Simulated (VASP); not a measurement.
# MnAlGe (P4/nmm) in VASP: a series of runs

Runs on MnAlGe. Level: PBEsol. Tasks: single point.

Everything below comes from runs of VASP 6.6.1. Logs are shortened: lines on timing, memory, paths and dates and some standing lists are left out, and cuts for length are marked.

### Step 1. The cell of the first run

The structure is tetragonal, space group P4/nmm (No. 129). Conventional cell: a = 3.914 Å, b = 3.914 Å, c = 5.933 Å, α = 90.00°, β = 90.00°, γ = 90.00°. Within 3.4 Å of Mn (site symmetry -4m2) lie 4 Al at 2.54 Å and 4 Ge at 2.57 Å and 4 Mn at 2.77 Å. Within 3.4 Å of Al (site symmetry 4mm) lie 4 Mn at 2.54 Å and 6 Ge at 2.65 to 3.28 Å. Within 3.4 Å of Ge (site symmetry 4mm) lie 4 Mn at 2.57 Å and 6 Al at 2.65 to 3.28 Å.

### Step 2. Single point, PBEsol, collinear spin, zero start

Input file INCAR:

```
SYSTEM = MnAlGe
PREC     = Accurate       ! precision mode
ENCUT    = 520            ! plane-wave cutoff, eV
EDIFF    = 1E-6           ! SCF threshold, eV
ISMEAR   = -1             ! smearing method
SIGMA    = 0.1            ! smearing width, eV
LREAL    = .False.        ! projectors in reciprocal space
LASPH    = .True.         ! aspherical terms in the spheres
NELM     = 150            ! most SCF steps
ALGO     = Normal         ! electronic algorithm
ISIF     = 2              ! what is computed and relaxed
LWAVE    = .False.        ! write WAVECAR
LCHARG   = .True.         ! write CHGCAR
ISPIN    = 2              ! spin polarisation
MAGMOM   = 0 0 0 0 0 0    ! initial moments
LORBIT   = 11             ! projections on sites
NUPDOWN  = 0.0            ! fixed moment
LMAXMIX  = 4              ! l up to which the mixer works
GGA      = PS             ! functional
LELF     = .True.         ! ELF
LVHAR    = .True.       
NBANDS   = 43             ! bands
```

Input file KPOINTS:

```
Automatic mesh
0
Gamma
  7 7 5
  0 0 0
```

Input file POSCAR:

```
MnAlGe
1.0
    3.9140000000      0.0000000000      0.0000000000
    0.0000000000      3.9140000000      0.0000000000
    0.0000000000      0.0000000000      5.9330000000
Mn Al Ge
2 2 2
Direct
    0.0000000000      0.0000000000      0.0000000000
    0.5000000000      0.5000000000      0.0000000000
    0.5000000000      0.0000000000      0.7270000000
    0.0000000000      0.5000000000      0.2730000000
    0.5000000000      0.0000000000      0.2800000000
    0.0000000000      0.5000000000      0.7200000000
```

Potentials or basis: VASP PAW PBE potentials, release 64 (Mn_pv, Al, Ge_d).

The run is started by

```
$ cat potpaw_PBE.64/Mn_pv/POTCAR potpaw_PBE.64/Al/POTCAR potpaw_PBE.64/Ge_d/POTCAR > POTCAR
$ mpirun -np 1 vasp_std > vasp.out
```

OUTCAR:

```text
SYSTEM = MnAlGe
   PREC = Accurate
   ENCUT = 520
   EDIFF = 1E-6
   ISMEAR = -1
   LREAL = .False.
   LASPH = .True.
   NELM = 150
   ISIF = 2
   ISPIN = 2
   LORBIT = 11
   NUPDOWN = 0.0
   GGA = PS

 ion  position               nearest neighbor table
   1  0.000  0.000  0.000-   3 2.54   4 2.54   4 2.54   3 2.54   5 2.57   6 2.57   6 2.57   5 2.57
                             2 2.77   2 2.77   2 2.77   2 2.77
   2  0.500  0.500  0.000-   3 2.54   4 2.54   3 2.54   4 2.54   5 2.57   5 2.57   6 2.57   6 2.57
                             1 2.77   1 2.77   1 2.77   1 2.77
   3  0.500  0.000  0.727-   1 2.54   2 2.54   2 2.54   1 2.54   5 2.65   6 2.77   6 2.77   6 2.77
                             6 2.77
   4  0.000  0.500  0.273-   1 2.54   2 2.54   1 2.54   2 2.54   6 2.65   5 2.77   5 2.77   5 2.77
                             5 2.77
   5  0.500  0.000  0.280-   1 2.57   2 2.57   2 2.57   1 2.57   3 2.65   4 2.77   4 2.77   4 2.77
                             4 2.77
   6  0.000  0.500  0.720-   1 2.57   2 2.57   1 2.57   2 2.57   4 2.65   3 2.77   3 2.77   3 2.77
                             3 2.77

  LATTYP: Found a simple tetragonal cell.
 ALAT       =     3.9140000000
 C/A-ratio  =     1.5158405723

  Lattice vectors:

 A1 = (   3.9140000000,   0.0000000000,   0.0000000000)
 A2 = (   0.0000000000,   3.9140000000,   0.0000000000)
 A3 = (   0.0000000000,   0.0000000000,   5.9330000000)

Analysis of symmetry for initial positions (statically):
=====================================================================
 Subroutine PRICEL returns:
 Original cell was already a primitive cell.

 Routine SETGRP: Setting up the symmetry group for a
 simple tetragonal supercell.

 Subroutine GETGRP returns: Found 16 space group operations
 (whereof  8 operations were pure point group operations)
 out of a pool of 16 trial point group operations.

The static configuration has the point symmetry D_2d.
 The point group associated with its full space group is D_4h.

Analysis of symmetry for dynamics (positions and initial velocities):
=====================================================================
 Subroutine PRICEL returns:
 Original cell was already a primitive cell.

 Routine SETGRP: Setting up the symmetry group for a
 simple tetragonal supercell.

 Subroutine GETGRP returns: Found 16 space group operations
 (whereof  8 operations were pure point group operations)
 out of a pool of 16 trial point group operations.

The dynamic configuration has the point symmetry D_2d.
 The point group associated with its full space group is D_4h.

Analysis of structural, dynamic, and magnetic symmetry:
=====================================================================
 Subroutine PRICEL returns:
 Original cell was already a primitive cell.

 Routine SETGRP: Setting up the symmetry group for a
 simple tetragonal supercell.

 Subroutine GETGRP returns: Found 16 space group operations
 (whereof  8 operations were pure point group operations)
 out of a pool of 16 trial point group operations.

The overall configuration has the point symmetry D_2d.
 The point group associated with its full space group is D_4h.

 Subroutine INISYM returns: Found 16 space group operations
 (whereof  8 operations are pure point group operations),
 and found     1 'primitive' translations

----------------------------------------------------------------------------------------

                                     Primitive cell

  volume of cell :      90.8900

  direct lattice vectors                    reciprocal lattice vectors
     3.914000000  0.000000000  0.000000000     0.255493102  0.000000000  0.000000000
     0.000000000  3.914000000  0.000000000     0.000000000  0.255493102  0.000000000
     0.000000000  0.000000000  5.933000000     0.000000000  0.000000000  0.168548795

  length of vectors
     3.914000000  3.914000000  5.933000000     0.255493102  0.255493102  0.168548795

  position of ions in fractional coordinates (direct lattice)
     0.000000000  0.000000000  0.000000000
     0.500000000  0.500000000  0.000000000
     0.500000000  0.000000000  0.727000000
     0.000000000  0.500000000  0.273000000
     0.500000000  0.000000000  0.280000000
     0.000000000  0.500000000  0.720000000

  ion indices of the primitive-cell ions
[... 62 lines left out ...]
   number of dos      NEDOS =    301   number of ions     NIONS =      6
   total plane-waves  NPLWV =  43200
   dimension x,y,z NGX =    30 NGY =   30 NGZ =   48
   dimension x,y,z NGXF=    60 NGYF=   60 NGZF=   96
   ions per type =               2   2   2
   NGX,Y,Z   is equivalent  to a cutoff of  12.74, 12.74, 13.45 a.u.
   NGXF,Y,Z  is equivalent  to a cutoff of  25.48, 25.48, 26.90 a.u.
 SYSTEM =  MnAlGe
   PREC   = accura    normal or accurate (medium, high low for compatibility)
   ISTART =      0    job   : 0-new  1-cont  2-samecut
   ICHARG =      2    charge: 1-file 2-atom 10-const
   ISPIN  =      2    spin polarized calculation?
   LNONCOLLINEAR =      F non collinear calculations
   LSORBIT =      F    spin-orbit coupling
   LASPH  =      T    aspherical Exc in radial PAW
   ENCUT  =  520.0 eV  38.22 Ry    6.18 a.u.   7.28  7.28 11.03*2*pi/ulx,y,z
   NELM   =    150;   NELMIN=  2; NELMDL= -5     # of ELM steps
   EDIFF  = 0.1E-05   stopping-criterion for ELM
   LREAL  =      F    real-space projection
   EDIFFG = 0.1E-04   stopping-criterion for IOM
   NSW    =      0    number of steps for IOM
   IBRION =     -1    ionic relax: 0-MD 1-quasi-New 2-CG
   NFREE  =      0    steps in history (QN), initial steepest desc. (CG)
   ISIF   =      2    stress and relaxation
   ISYM   =      2    0-nonsym 1-usesym 2-fastsym
   POTIM  = 0.5000    time-step for ionic-motion
   TEBEG  =    0.0;   TEEND  =   0.0 temperature during run
   PSTRESS=    0.0 pullay stress
   NELECT =      60.0000    total number of electrons
   NUPDOWN=       0.0000    fix difference up-down
   EMIN   =  10.00;   EMAX   =-10.00  energy-range for DOS
   EFERMI =   0.00;   METHOD = LEGACY
   ISMEAR =    -1;   SIGMA  =   0.10  broadening in eV -4-tet -1-fermi 0-gaus
   EFERMI_NEDOS =   21; number of points for ismear=-14 and -15
   IALGO  =     38    algorithm
   IMIX   =      4    mixing-type and parameters
     AMIX     =   0.40;   BMIX     =  1.00
     AMIX_MAG =   1.60;   BMIX_MAG =  1.00
  volume/ion in A,a.u.               =      15.15       102.23
  Fermi-wavevector in a.u.,A,eV,Ry     =   1.425454  2.693718 27.645943  2.031920
  Thomas-Fermi vector in A             =   2.545837
   LORBIT       =     11    0 simple, 1 ext, 2 COOP (PROOUT), +10 PAW based schemes
   GGA     = PS    functional components
   LHFCALC =     F    Hartree Fock is set to
   AEXX    =    0.0000 exact exchange contribution
   IVDW    =     0    specifies the selected vdW correction
   LEPSILON=     F    determine dielectric tensor
   LRPA    =     F    only Hartree local field effects (RPA)
 spin polarized calculation
  energy-cutoff  :      520.00
  volume of cell :       90.89
 maximum number of plane-waves:      2463
 NGX is ok and might be reduce to    30
   NGX = 15   NGY = 15   NGZ = 23

 number of electron      60.0000008 magnetization       0.0000000

 number of electron      60.0000007 magnetization      -0.0000000

 Free energy of the ion-electron system (eV)
  ---------------------------------------------------
  ext. energy  EPLUGINS =         0.00000000
  ---------------------------------------------------
  free energy    TOTEN  =       -38.21455546 eV

  energy without entropy =      -37.95443569  energy(sigma->0) =      -38.08449558

 E-fermi :   7.8608     XC(G=0): -11.6526

 val. band max:        7.8562794465   @ k =   0.4286   0.2857   0.4000
 cond. band min:       7.8656253983   @ k =   0.2857   0.2857   0.4000
 fundamental gap:      0.0093459518
 Fermi energy:         7.8607561513

 spin component 1

 k-point     1 :       0.0000    0.0000    0.0000
  band No.  band energies     occupation
      1     -39.6335      1.00000
      2     -39.6335      1.00000
      3     -39.5944      1.00000
      4     -39.5634      1.00000
      5     -39.5063      1.00000
      6     -39.5063      1.00000
[... 1069 lines left out ...]
     41      12.9958      0.00000
     42      13.5675      0.00000

 [... further k-points ...]

 spin component 2

 k-point     1 :       0.0000    0.0000    0.0000
  band No.  band energies     occupation
      1     -39.6335      1.00000
      2     -39.6335      1.00000
      3     -39.5944      1.00000
      4     -39.5634      1.00000
      5     -39.5063      1.00000
      6     -39.5063      1.00000
[... 1069 lines left out ...]
     41      12.9958      0.00000
     42      13.5675      0.00000

 [... further k-points ...]

 [bands above 42 left out]

------------------------ aborting loop because EDIFF is reached ----------------------------------------

  FORCE on cell =-STRESS in cart. coord.  units (eV):
  Direction    XX          YY          ZZ          XY          YZ          ZX
  --------------------------------------------------------------------------------------
  -------------------------------------------------------------------------------------
  Total       -3.0939020     -3.0939020     -7.7069051      0.0000000      0.0000000      0.0000000
  in kB      -54.5382429    -54.5382429   -135.8546805      0.0000000      0.0000000      0.0000000
  external PRESSURE =     -81.6437221 kB  Pullay stress =       0.0000000 kB

 VOLUME and BASIS-vectors are now :
 -----------------------------------------------------------------------------
  energy-cutoff  :      520.00
  volume of cell :       90.89
      direct lattice vectors                 reciprocal lattice vectors
     3.914000000  0.000000000  0.000000000     0.255493102  0.000000000  0.000000000
     0.000000000  3.914000000  0.000000000     0.000000000  0.255493102  0.000000000
     0.000000000  0.000000000  5.933000000     0.000000000  0.000000000  0.168548795

 POSITION                                       TOTAL-FORCE (eV/Angst)
 -----------------------------------------------------------------------------------
      0.00000      0.00000      0.00000         0.000000      0.000000      0.000000
      1.95700      1.95700      0.00000        -0.000000     -0.000000      0.000000
      1.95700      0.00000      4.31329         0.000000      0.000000     -0.142419
      0.00000      1.95700      1.61971         0.000000      0.000000      0.142419
      1.95700      0.00000      1.66124        -0.000000      0.000000     -0.826562
      0.00000      1.95700      4.27176         0.000000      0.000000      0.826562
 -----------------------------------------------------------------------------------
    total drift:                                0.000000      0.000000      0.000000

  FREE ENERGIE OF THE ION-ELECTRON SYSTEM (eV)
  ---------------------------------------------------
  free  energy   TOTEN  =       -38.2145554597 eV

  energy  without entropy=      -37.9544356925  energy(sigma->0) =      -38.08449558

 total charge

# of ion       s       p       d       tot
------------------------------------------
    1        0.312   6.306   5.248  11.866
    2        0.312   6.306   5.248  11.866
    3        0.414   0.369   0.000   0.783
    4        0.414   0.369   0.000   0.783
    5        1.111   1.244  10.049  12.405
    6        1.111   1.244  10.049  12.405
--------------------------------------------------
tot          3.674  15.839  30.595  50.107

 magnetization (x)

# of ion       s       p       d       tot
------------------------------------------
    1        0.000   0.000  -0.000   0.000
    2        0.000   0.000  -0.000   0.000
    3        0.000   0.000   0.000   0.000
    4        0.000   0.000   0.000   0.000
    5        0.000  -0.000   0.000  -0.000
    6        0.000  -0.000   0.000  -0.000
--------------------------------------------------
tot          0.000  -0.000   0.000   0.000
```

Wall time 3.5 min (1 thread of Oxide Virtual Turin-like, shared host); peak memory 0.3 GiB.

What came out:

```
Free energy                                           : -38.2146 eV
Pressure                                              : -8.2 GPa
Largest force                                         : 0.827 eV/Å
Net moment                                            : 0.00 μB per cell
Valence electrons inside the program's atomic spheres : Mn 11.87; Al 0.78; Ge 12.40
```

Forces on the atoms (eV/Å):
```
Mn   0.000  0.000  0.000
Mn   0.000  0.000  0.000
Al   0.000  0.000 -0.142
Al   0.000  0.000  0.142
Ge   0.000  0.000 -0.827
Ge   0.000  0.000  0.827
```

Stress tensor (GPa, compression positive):
```
 -5.45   0.00   0.00
  0.00  -5.45   0.00
  0.00   0.00 -13.59
```

Caveat: the stress differs along the axes, from -14 to -5 GPa; the PAW data sets were made with another functional, which shifts forces and pressure a little; the total moment is fixed, so each spin has its own Fermi level.

[end of part 1 of 2]
